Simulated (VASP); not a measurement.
**LaSbTe: equation of state with PBE**

LaSbTe:

```
La Te Sb
1.0
     4.40987    0.00000    0.00000
     0.00000    4.40987    0.00000
     0.00000    0.00000    9.73998
La Te Sb
2 2 2
Cartesian
  2.2049 0.0000 2.7046
  0.0000 2.2049 7.0354
  2.2049 0.0000 6.1115
  0.0000 2.2049 3.6285
  2.2049 2.2049 0.0000
  0.0000 0.0000 0.0000
```

The cell is a database's computed one.

```
Program             : VASP 6.6.1
Task                : equation of state
Functional          : PBE
Potentials or basis : VASP PAW PBE potentials, release 64 (La, Te, Sb)
Cutoff              : 520 eV
k mesh              : 6 × 6 × 3
Occupations         : fermi-dirac, width 0.05 eV
Spin                : no spin polarisation
```

```yaml
Equilibrium_volume: 31.53 Å³/atom
Bulk_modulus_at_fixed_shape_and_positions: 56 GPa
Pressure_derivative_of_the_bulk_modulus: 4.3
```

Energy against volume, from the lowest point:
| volume (Å³/atom) | energy (meV/atom) |
| --- | --- |
| 29.675 | 21.40 |
| 30.306 | 8.98 |
| 30.937 | 2.03 |
| 31.569 | 0.00 |
| 32.200 | 2.38 |
| 32.832 | 8.73 |
| 33.463 | 18.65 |

All runs of the series together: 27 min on 1 thread of Intel(R) Xeon(R) Platinum 8259CL CPU @ 2.50GHz (Skylake/Cascade Lake) (shared host).

Caveat: the cell was scaled at fixed shape and fractional positions, which overstates the stiffness of a crystal with free parameters, most of all of layers and chains. The run has no spin-orbit coupling, so splittings on La, Sb, Te are missing.
